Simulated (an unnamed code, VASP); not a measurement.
## LiVO2: VASP beside the unnamed code

Aim: how closely do two programs agree when they are given the same cell, functional and k mesh?

Program: the unnamed code. Level of theory: plane waves, with VASP 6.6.1 beside it; single point at LDA. Results are calculated unless marked as measured.

### Step 1. The structure

Symmetry: P4/mmm, No. 123, tetragonal system. The conventional cell has a = 3.030 Å, b = 3.030 Å, c = 3.918 Å, α = 90.00°, β = 90.00°, γ = 90.00°. V has 6 O at 1.96 to 2.14 Å nearest. Nearest to O lie 2 V at 1.96 Å and 4 Li at 2.14 Å. O has 2 Li at 1.96 Å and 4 V at 2.14 Å nearest. Nearest to Li lie 6 O at 1.96 to 2.14 Å. Farther neighbours and most contacts between anions are not listed.

### Step 2. The unnamed code: single point, LDA

The unnamed code runs on its default PAW (the set named soft_2) files.

With cell and atoms fixed, the geometry can't cause a difference; cores, projectors, grids and the points listed under the comparison can.

The input, input.yaml:

```yaml
crystal:
  lattice:
    - [3.029525, 0.0, 0.0]
    - [0.0, 3.029525, 0.0]
    - [0.0, 0.0, 3.917998]
  atoms:
    - { symbol: V, position: [0.5, 0.5, 0.5], spin: 2.0 }
    - { symbol: O, position: [0.5, 0.5, 0.0] }
    - { symbol: O, position: [0.0, 0.0, 0.5] }
    - { symbol: Li, position: [0.0, 0.0, 0.0] }
hamiltonian:
  xc: lda
  pseudopotentials: { kind: paw }
magnetization:
  spin_polarized: true
kpoints:
  mp_grid: { grid: [5, 5, 4] }
scf:
  occupations: { method: gaussian, width: 0.05 }
  n_extra_bands: 8
output:
  forces: true
  stress: true
  eigenvalues: true
```

The run is started by

```bash
dft run input.yaml --threads 2 --pin off --max-ram 4608MiB --backend cpu --events-out ev --progress --plain --runs-dir out
```

Numbers of over 12 decimals in the logs are rounded to 6 here.

The program printed:

```text
scf.n_extra_bands = 8 over 14 filled bands (N_el = 28.0): the run solves 22 bands
Engine: dft, aarch64-unknown-linux-gnu
Pseudopotentials: kind: paw
Pseudopotential: V, paw, valence charge 13, recommended cutoff 420 eV (normal), V.paw
Pseudopotential: O, paw, valence charge 6, recommended cutoff 420 eV (normal), O.paw
Pseudopotential: Li, paw, valence charge 3, recommended cutoff 420 eV (normal), Li.paw
Functional definition: SPW92
  exchange = slater_x
  correlation = pw_c
Crystal: 4 atoms, lattice volume = 35.959 Å³
Basis set: ecut = 420 eV, 717 PW (Γ)
Bands: 22, of which v1, the nominal top of the filled ones, is band 14 counted from 1 (13 counted from 0)
Symmetry: 16 space group operations
Space group: P4/mmm (ITA 123), of the structure as read, at distance tolerance 3.3e-5 Å
Magnetic group: BNS 123.339 (UNI 999), of the structure as read, at distance tolerance 3.3e-5 Å
k-points: 18 of 100
Non-local potential: V, projectors of the file, l = 0: 3, l = 1: 2, l = 2: 3, l = 3: 1
Non-local potential: O, projectors of the file, l = 0: 2, l = 1: 2, l = 2: 1
Non-local potential: Li, projectors of the file, l = 0: 3, l = 1: 2, l = 2: 1
PAW form: soft (Blöchl's): semilocal exchange-correlation on the pseudo side does not see the compensation charge
PAW frozen core: V, regenerated for the run's functional, and the local potential with it (the file was generated under x = pbe(κ = 0.804, μ = 0.219515), c = pbe(β = 0.066725))
PAW frozen core: O, regenerated for the run's functional, and the local potential with it (the file was generated under x = pbe(κ = 0.804, μ = 0.219515), c = pbe(β = 0.066725))
PAW one-centre angular grid: V, 590 points (default); XC on 64 Gauss nodes
PAW one-centre angular grid: O, 110 points (default); XC on 64 Gauss nodes
PAW one-centre angular grid: Li, 110 points (default); XC on 64 Gauss nodes
Initial density: superposition of atomic densities (chi_scale 0.1, normalization cell, long waves kept (reshape's long-wave potential 0.01 eV rms))
Starting moments: Σ|m| = 2 μB on 1 of 4 sites
Initial wavefunctions: pseudopotential atomic-orbital guess
Functional: x = slater, c = lda
SCF iter   1: F=—  HF=-4176.143994 eV  |F-HF|=—  |Δ(HF+E_count)|=         —  Δρ=4.85e-2 (↑3.69e-2 ↓4.85e-2)  dr2=1.33e0  dr2_m=1.50e-1  M=1.441 μB ∫|m|=1.496 μB  β_m=0.30  ethr=3.10e-3  ⟨swp⟩=4.4  Hψ=2996  notcnv=0  defer=1
Mixer restart at iter 1: flushing history
preconditioner: auto → none  [insulator: Δε(μ)=0.073 eV  Ē_g=13.133 eV  σ=0.050 eV  W_gap=0.59  n_scr=6 (ndim 8)  ℏωp=26.3 eV  f_vac=0.000  D(μ)=2.95/eV (n_scr^D=36)  ε∞_Penn≈5.0]
SCF iter   2: F=—  HF=-4176.278591 eV  |F-HF|=—  |Δ(HF+E_count)|=   1.35e-1  Δρ=2.36e-2 (↑2.36e-2 ↓2.18e-2)  dr2=1.36e-1  dr2_m=9.99e-2  M=1.440 μB ∫|m|=1.470 μB  β_m=0.35  ethr=3.10e-3  ⟨swp⟩=2.4  Hψ=1508  notcnv=0  defer=96
SCF iter   3: F=—  HF=-4176.229104 eV  |F-HF|=—  |Δ(HF+E_count)|=   4.95e-2  Δρ=1.53e-2 (↑1.48e-2 ↓1.53e-2)  dr2=6.35e-2  dr2_m=3.91e-2  M=1.440 μB ∫|m|=1.479 μB  β_m=0.54  ethr=4.84e-4  ⟨swp⟩=2.0  Hψ=1159  notcnv=0  defer=100
SCF iter   4: F=—  HF=-4176.266291 eV  |F-HF|=—  |Δ(HF+E_count)|=   3.72e-2  Δρ=4.75e-3 (↑4.45e-3 ↓4.75e-3)  dr2=2.70e-2  dr2_m=5.04e-4  M=1.440 μB ∫|m|=1.475 μB  β_m=0.45  ethr=2.27e-4  ⟨swp⟩=2.1  Hψ=1488  notcnv=0  defer=100
SCF iter   5: F=—  HF=-4176.262559 eV  |F-HF|=—  |Δ(HF+E_count)|=   3.73e-3  Δρ=2.31e-3 (↑2.31e-3 ↓1.26e-3)  dr2=4.04e-3  dr2_m=2.98e-4  M=1.440 μB ∫|m|=1.484 μB  β_m=0.41  ethr=9.64e-5  ⟨swp⟩=2.2  Hψ=1336  notcnv=0  defer=99
SCF iter   6: F=—  HF=-4176.262810 eV  |F-HF|=—  |Δ(HF+E_count)|=   2.51e-4  Δρ=7.14e-4 (↑7.14e-4 ↓4.50e-4)  dr2=2.78e-4  dr2_m=5.01e-5  M=1.440 μB ∫|m|=1.482 μB  β_m=0.57  ethr=1.44e-5  ⟨swp⟩=1.2  Hψ=807  notcnv=0  defer=99
SCF iter   7: F=—  HF=-4176.263123 eV  |F-HF|=—  |Δ(HF+E_count)|=   3.13e-4  Δρ=2.92e-4 (↑2.92e-4 ↓1.30e-4)  dr2=1.85e-5  dr2_m=1.04e-5  M=1.440 μB ∫|m|=1.482 μB  β_m=0.55  ethr=9.94e-7  ⟨swp⟩=2.1  Hψ=982  notcnv=0  defer=99
SCF iter   8: F=—  HF=-4176.263148 eV  |F-HF|=—  |Δ(HF+E_count)|=   2.46e-5  Δρ=1.48e-4 (↑1.48e-4 ↓4.60e-5)  dr2=2.91e-6  dr2_m=2.44e-6  M=1.440 μB ∫|m|=1.482 μB  β_m=0.77  ethr=6.60e-8  ⟨swp⟩=2.3  Hψ=1130  notcnv=0  defer=99
SCF iter   9: F=—  HF=-4176.263150 eV  |F-HF|=—  |Δ(HF+E_count)|=   2.57e-6  Δρ=2.21e-5 (↑2.21e-5 ↓5.05e-6)  dr2=5.44e-8  dr2_m=5.26e-8  M=1.440 μB ∫|m|=1.482 μB  β_m=0.84  ethr=1.04e-8  ⟨swp⟩=2.1  Hψ=1216  notcnv=0  defer=99
SCF iter  10: F=—  HF=-4176.263150 eV  |F-HF|=—  |Δ(HF+E_count)|=   4.01e-8  Δρ=3.49e-6 (↑3.49e-6 ↓1.44e-6)  dr2=2.67e-9  dr2_m=1.20e-9  M=1.440 μB ∫|m|=1.482 μB  β_m=0.92  ethr=1.94e-10  ⟨swp⟩=1.8  Hψ=1076  notcnv=0  defer=99
SCF iter  11: F=-4176.263150 eV  HF=-4176.263150 eV  |F-HF|=4.12e-9  |Δ(HF+E_count)|=   3.32e-9  Δρ=2.36e-6 (↑2.36e-6 ↓1.32e-6)  dr2=4.48e-9  dr2_m=2.33e-10  M=1.440 μB ∫|m|=1.482 μB  ethr=9.52e-12  ⟨swp⟩=5.3  Hψ=2945  notcnv=0
SCF 1 converged in 11 iterations: F = -4176.263150 eV  dr2 = 4.48e-9
  greatest PAW one-centre occupation: 1.000 electrons in one spin orbital (limit 2), on the Li atom at site 3 (counted from 0), in its partial waves of l = 0
SCF converged after 11 iterations
Magnetization: 1.4399 μB (14.7200 up, 13.2800 down)
Absolute magnetization: 1.4822 μB (∫|ρ↑−ρ↓|, with the PAW one-centre terms)
Spin contamination: 0.0098 ħ² per cell (⟨S²⟩ above its minimum at these occupations)
Per-site moments (μB) at R_I (Å): [(1.081229, 0.8080870875), (-0.018838, 0.8080870875), (0.031292, 0.8080870875), (0.000100236, 0.8080870875)]
Free energy (F): -4176.263150 eV
Harris-Foulkes:  -4176.263150 eV  (|F-HF|=4.12e-9)
Internal energy: -4176.258931 eV  (E = F + TS)
E sigma→0 (E₀):  -4176.261041 eV
Entropy (-TS):   -0.004219 eV (-1.055 meV/atom)
Fermi energy:    10.875874 eV
--- Per-component energies (eV) ---
  E_band       = -286.037490
  E_kinetic    = 702.740468
  E_local      = -1822.047728  (includes V_loc(G=0)·N_el)
  E_nonlocal   = 25.556002
  E_hartree    = 726.776664
  E_xc         = -284.187420
  E_vxc        = -364.208197  (∫ρ·V_xc dr)
  E_paw        = -1373.313903  (= ΣΔE_a)
  E_vpaw       = -281.635306  (= ΣTr[D̂ρ^β])
  E_aug_tail   = 0.005161  (compensation charges beyond the density's cutoff)
  E_ewald      = -2152.328167
  E_core_change = 0.539993  (= ΣΔE_core)
  E_smearing   = -0.004219  (= −TS)
  E_closure    = -0.000000  (closes the sum)
  Σ components = -4176.263150   (vs F -4176.263150, Δ=0.00e0)
--- Forces (eV/Å), atoms counted from 1 ---
  atom   1  V      0.00000000    -0.00000000    -0.00000000
  atom   2  O     -0.00000000    -0.00000000    -0.00000000
  atom   3  O      0.00000000     0.00000000     0.00000000
  atom   4  Li    -0.00000000     0.00000000     0.00000000
  max |Σ_I F_I| component: 1.14e-28 eV/Å
--- Stress (GPa, compression-positive) ---
      -23.233178       0.000000      -0.000000
        0.000000     -23.233178      -0.000000
       -0.000000      -0.000000     -22.960846
  P = ⅓ Tr σ = -23.1424 GPa (-231.424 kbar)
--- Band table (eV; the first three rows and the last of 36) ---
  k-point 0 ↑: bands = [... 10 lower, 7.7060, 7.9394, 7.9394, 8.1970, 10.1642, 10.1642, 10.5559, 11.1171, ... 4 higher]
  k-point 1 ↑: bands = [... 10 lower, 6.5217, 7.2908, 7.2908, 8.2366, 10.5614, 10.9727, 10.9727, 11.7478, ... 4 higher]
  k-point 2 ↑: bands = [... 10 lower, 6.5032, 6.6459, 6.6459, 8.2769, 10.5668, 11.6110, 11.6110, 12.0780, ... 4 higher]
  k-point 17 ↓: bands = [... 10 lower, 5.0269, 5.1311, 6.9512, 12.2464, 12.3377, 12.5541, 12.6505, 14.5000, ... 4 higher]
```

Wall time 1.6 s (2 threads of Arm Neoverse V1, shared host); peak memory 0.3 GiB; 3 s of CPU time.

The run ends at a pressure of -23.14 GPa.

### Step 3. VASP: single point, LDA

The same cell, functional (in two slightly different forms), mesh and smearing now go to VASP, with its own data sets and cutoff.

Lines of VASP's logs that name or quote its potential files are left out.

The input, INCAR:

```
SYSTEM = LiVO2
PREC = Accurate
ENCUT = 600
EDIFF = 1E-06
NELM = 150
ISMEAR = 0
SIGMA = 0.05
LREAL = .FALSE.
ALGO = Normal
GGA = CA
NBANDS = 20
ISPIN = 2
MAGMOM = 2 0 0 0
LMAXMIX = 4
LORBIT = 11
LWAVE = .TRUE.
LCHARG = .TRUE.
KPAR = 2
AMIX = 0.2
BMIX = 1E-04
AMIX_MAG = 0.8
BMIX_MAG = 1E-04
```

The input, POSCAR:

```
LiVO2
1.0
    3.0295250000      0.0000000000      0.0000000000
    0.0000000000      3.0295250000      0.0000000000
    0.0000000000      0.0000000000      3.9179980000
V O Li
1 2 1
Direct
    0.5000000000      0.5000000000      0.5000000000
    0.5000000000      0.5000000000      0.0000000000
    0.0000000000      0.0000000000      0.5000000000
    0.0000000000      0.0000000000      0.0000000000
```

The input, KPOINTS:

```
Automatic mesh
0
Gamma
5 5 4
0 0 0
```

Potentials, in the order of the species: V_sv, O and Li_sv (LDA family, release 64).

The run is started by

```bash
mpirun -np 2 vasp_std
```

The program printed:

```text
[banner, memory and clock lines left out]
running    2 mpi-ranks, on    1 nodes
 distrk:  each k-point on    1 cores,    2 groups
 distr:  one band on    1 cores,    1 groups

 POSCAR found type information on POSCAR V O Li
 POSCAR found :  3 types and       4 ions
 LDA part: xc-table for (Slater(with rela. corr.)+CA(PZ))
 , standard interpolation
 POSCAR, INCAR and KPOINTS ok, starting setup
 FFT: planning ... GRIDC
 FFT: planning ... GRID_SOFT
 FFT: planning ... GRID
 WAVECAR not read
 entering main loop
       N       E                     dE             d eps       ncg     rms          rms(c)
DAV:   1     0.313052689865E+03    0.31305E+03   -0.17276E+04  1440   0.169E+03
DAV:   2    -0.206640191759E+02   -0.33372E+03   -0.32151E+03  1624   0.459E+02
DAV:   3    -0.384032202969E+02   -0.17739E+02   -0.17528E+02  1628   0.113E+02
DAV:   4    -0.390155828330E+02   -0.61236E+00   -0.60749E+00  2416   0.177E+01
DAV:   5    -0.390203328344E+02   -0.47500E-02   -0.47483E-02  1628   0.177E+00    0.250E+01
DAV:   6    -0.326977020996E+02    0.63226E+01   -0.13608E+01  1748   0.340E+01    0.117E+01
DAV:   7    -0.323195789114E+02    0.37812E+00   -0.40104E+00  1848   0.152E+01    0.694E+00
DAV:   8    -0.322696705552E+02    0.49908E-01   -0.12550E+00  1752   0.103E+01    0.731E+00
DAV:   9    -0.321840281408E+02    0.85642E-01   -0.47911E-01  1608   0.549E+00    0.216E+00
DAV:  10    -0.321840661238E+02   -0.37983E-04   -0.46678E-02  1592   0.179E+00    0.946E-01
DAV:  11    -0.321838698315E+02    0.19629E-03   -0.15813E-02  1692   0.780E-01    0.279E-01
DAV:  12    -0.321839048042E+02   -0.34973E-04   -0.12196E-03  1768   0.280E-01    0.256E-01
DAV:  13    -0.321837397310E+02    0.16507E-03   -0.36452E-04  1712   0.152E-01    0.164E-01
DAV:  14    -0.321836362278E+02    0.10350E-03   -0.38467E-04  1876   0.125E-01    0.777E-02
DAV:  15    -0.321836387154E+02   -0.24876E-05   -0.33924E-05  1576   0.485E-02    0.214E-02
DAV:  16    -0.321836394355E+02   -0.72008E-06   -0.20707E-06  1180   0.112E-02
   1 F= -.32183639E+02 E0= -.32183051E+02  d E =-.117620E-02  mag=     0.8802
 writing wavefunctions
```

OUTCAR, selected parts (step 3):

```text
ion  position               nearest neighbor table
   1  0.500  0.500  0.500-   2 1.96   2 1.96   3 2.14   3 2.14   3 2.14   3 2.14
   2  0.500  0.500  0.000-   1 1.96   1 1.96   4 2.14   4 2.14   4 2.14   4 2.14
   3  0.000  0.000  0.500-   4 1.96   4 1.96   1 2.14   1 2.14   1 2.14   1 2.14
   4  0.000  0.000  0.000-   3 1.96   3 1.96   2 2.14   2 2.14   2 2.14   2 2.14

  LATTYP: Found a simple tetragonal cell.
 ALAT       =     3.0295250000
 C/A-ratio  =     1.2932713874

 Subroutine GETGRP returns: Found 16 space group operations
 (whereof 16 operations were pure point group operations)

The static configuration has the point symmetry D_4h.

 Found     18 irreducible k-points:

   k-points           NKPTS =     18   k-points in BZ     NKDIM =     18   number of bands    NBANDS=     20

   dimension x,y,z NGX =    24 NGY =   24 NGZ =   32
   dimension x,y,z NGXF=    48 NGYF=   48 NGZF=   64

   ENCUT  =  600.0 eV  44.10 Ry    6.64 a.u.   6.05  6.05  7.83*2*pi/ulx,y,z

   NELECT =      28.0000    total number of electrons

 k-points in reciprocal lattice and weights: Automatic mesh
   0.00000000  0.00000000  0.00000000       0.010
   0.20000000  0.00000000  0.00000000       0.040
   0.40000000  0.00000000  0.00000000       0.040
   0.20000000  0.20000000  0.00000000       0.040
   0.40000000  0.20000000  0.00000000       0.080
   0.40000000  0.40000000  0.00000000       0.040
   0.00000000  0.00000000  0.25000000       0.020
   0.20000000  0.00000000  0.25000000       0.080
   0.40000000  0.00000000  0.25000000       0.080
[...]
0.40000000  0.20000000  0.50000000       0.080
   0.40000000  0.40000000  0.50000000       0.040

 average (electrostatic) potential at core
       1 -75.0925       2 -70.0322       3 -70.7052       4 -59.9687

 E-fermi :   6.9153

 spin component 1
 k-point     1 :       0.0000    0.0000    0.0000
  band No.  band energies     occupation
    ...
     13       3.9604      1.00000
     14       4.4186      1.00000
     15       6.3511      1.00000
     16       6.3511      1.00000
     17       6.6285      1.00000
     18       7.2710      0.00000
     19      10.9946      0.00000
     20      17.7754      0.00000

 k-point     2 :       0.2000    0.0000    0.0000
  band No.  band energies     occupation
    ...
     12       3.3616      1.00000
     13       3.8012      1.00000
     14       5.4426      1.00000
     15       6.4027      1.00000
     16       6.5418      1.00000
     17       7.8506      0.00000
     18       7.9329      0.00000
     19      11.8315      0.00000
     20      16.9603      0.00000

 k-point     3 :       0.4000    0.0000    0.0000
  band No.  band energies     occupation
    ...
     12       2.6925      1.00000
     13       3.8618      1.00000
     14       6.4878      1.00000
     15       6.8133      0.99805
     16       6.8347      0.98874
     17       8.4650      0.00000
     18       9.4438      0.00000
     19      13.4505      0.00000
     20      15.2853      0.00000

 k-point     4 :       0.2000    0.2000    0.0000
  band No.  band energies     occupation
    ...
     12       3.2269      1.00000
     13       3.4937      1.00000
     14       5.9845      1.00000
     15       6.1881      1.00000
     16       6.7666      0.99999
     17       7.2132      0.00000
     18       8.7010      0.00000
     19      12.8618      0.00000
     20      17.2357      0.00000

 k-point     5 :       0.4000    0.2000    0.0000
  band No.  band energies     occupation
    ...
     11       2.4414      1.00000
     12       2.7829      1.00000
     13       3.3277      1.00000
     14       5.9893      1.00000
     15       6.5508      1.00000
     16       7.0565      0.00003
     17       8.0670      0.00000
     18       8.8740      0.00000
     19      14.4522      0.00000
     20      16.1673      0.00000

 k-point     6 :       0.4000    0.4000    0.0000
  band No.  band energies     occupation
    ...
     11       2.7413      1.00000
     12       2.8821      1.00000
     13       3.0025      1.00000
     14       5.4153      1.00000
     15       5.7778      1.00000
     16       7.4579      0.00000
     17       7.5701      0.00000
     18       8.1209      0.00000
     19      15.8985      0.00000
     20      16.9771      0.00000

  Total       -5.7909912     -5.7909912     -5.4210516      0.0000000      0.0000000     -0.0000000
  in kB     -258.0181123   -258.0181123   -241.5354240      0.0000000      0.0000000     -0.0000000
  external PRESSURE =    -252.5238828 kB  Pullay stress =       0.0000000 kB

  energy-cutoff  :      600.00
  volume of cell :       35.96
      direct lattice vectors                 reciprocal lattice vectors
     3.029525000  0.000000000  0.000000000     0.330084749  0.000000000  0.000000000
     0.000000000  3.029525000  0.000000000     0.000000000  0.330084749  0.000000000
     0.000000000  0.000000000  3.917998000     0.000000000  0.000000000  0.255232392

 POSITION                                       TOTAL-FORCE (eV/Angst)
 -----------------------------------------------------------------------------------
      1.51476      1.51476      1.95900         0.000000      0.000000      0.000000
      1.51476      1.51476      0.00000         0.000000      0.000000      0.000000
      0.00000      0.00000      1.95900         0.000000      0.000000      0.000000
      0.00000      0.00000      0.00000         0.000000      0.000000      0.000000
 -----------------------------------------------------------------------------------
    total drift:                                0.000000     -0.000000     -0.000000

  FREE ENERGIE OF THE ION-ELECTRON SYSTEM (eV)
  ---------------------------------------------------
  free  energy   TOTEN  =       -32.1836394355 eV

  energy  without entropy=      -32.1824632310  energy(sigma->0) =      -32.18305133

 total charge
# of ion       s       p       d       tot
------------------------------------------
    1        2.207   6.209   2.969  11.385
    2        1.541   3.444   0.000   4.986
    3        1.531   3.454   0.000   4.984
    4        2.022   0.086   0.000   2.108
--------------------------------------------------
tot          7.301  13.193   2.969  23.463

 magnetization (x)
# of ion       s       p       d       tot
------------------------------------------
    1        0.004   0.003   0.795   0.802
    2       -0.001   0.000   0.000  -0.001
    3       -0.000   0.013   0.000   0.013
    4       -0.000   0.000   0.000  -0.000
--------------------------------------------------
tot          0.002   0.017   0.795   0.814

[... 6 further parts left out ...]
```

The cell holds one magnetic atom, so no antiferromagnetic order fits into it. Oxides and halides of V are often magnetic insulators, and a metal at this level, without U or exact exchange, may be an artefact.

### Step 4. Differences

Known differences besides the PAW data sets themselves: the two LDA forms differ slightly; the cutoff is 420 eV in the unnamed code and 600 eV in VASP; the unnamed code makes its cores anew for this functional, VASP keeps those of its LDA data sets; site moments are counted in spheres of each program's own size. Total energies have different zeros and are not compared.

Compared:

| quantity | unnamed code | VASP | difference |
| --- | --- | --- | --- |
| pressure (GPa) | -23.14 | -25.25 | +2.11 |
| total moment (μB) | 1.44 | 0.88 | +0.56 |
| moment on V1 (μB) | 1.08 | 0.80 | +0.28 |

By their total or site moments the two runs ended in different magnetic states; the other differences may follow from that, so they don't measure the programs' precision. The unnamed code's pressure holds a Pulay correction of 0.92 GPa; VASP's holds none.

### Step 5. Further runs

The difference is large enough to ask for its cause, so further runs change the set-up of one program at a time, as the table lists.

| run | difference in total moment (μB) |
| --- | --- |
| as above | 0.56 |
| a start from the moments at which VASP ended, with the unnamed code's search for lower states switched off | -1.2e-4 |
| cores kept as stored, as VASP does, whose cores stay as stored | 0.56 |
| unnamed code's larger PAW set (cutoff 930 eV) | 0.56 |
| norm-conserving potentials (cutoff 1143 eV) | 0.56 |

Wall times of the further runs, in the table's order: the unnamed code 1.6 s, the unnamed code 1.9 s, the unnamed code 3.9 s and the unnamed code 4.9 s, on 2 threads of Arm Neoverse V1, shared host.

### Step 6. What came out

| Quantity | Value |
| --- | --- |
| difference in total moment (single point, LDA) | 0.56 μB |
| difference in pressure (single point, LDA) | 2.1 GPa |

The difference in pressure is 2.1 GPa (single point, LDA), beyond the 1 GPa picked in this series as the mark of a large difference. The runs ended with unlike moments, so this pair says little about numerical agreement. Also far apart in the single point, LDA pair: the difference in pressure, 2.1 GPa. For single point, LDA: with a start from the moments at which VASP ended, with the unnamed code's search for lower states switched off the difference in total moment shrinks in size, from 0.56 to -1.2e-4 μB. How closely two codes agree says nothing of how well the functional describes the real material.

[Lines on the potential files, build, host, timing and source positions are cut from VASP's logs without a mark.]

[Logs are printed without paths, hosts, clocks, repeated set-up lines and the standing remarks that a program may print on its own settings, such as how far it seeks lower states.]

[Hosts, paths, dates, database ids (printed as entryN), source tags and the programs' standing remarks are cut or masked in the printed files.]
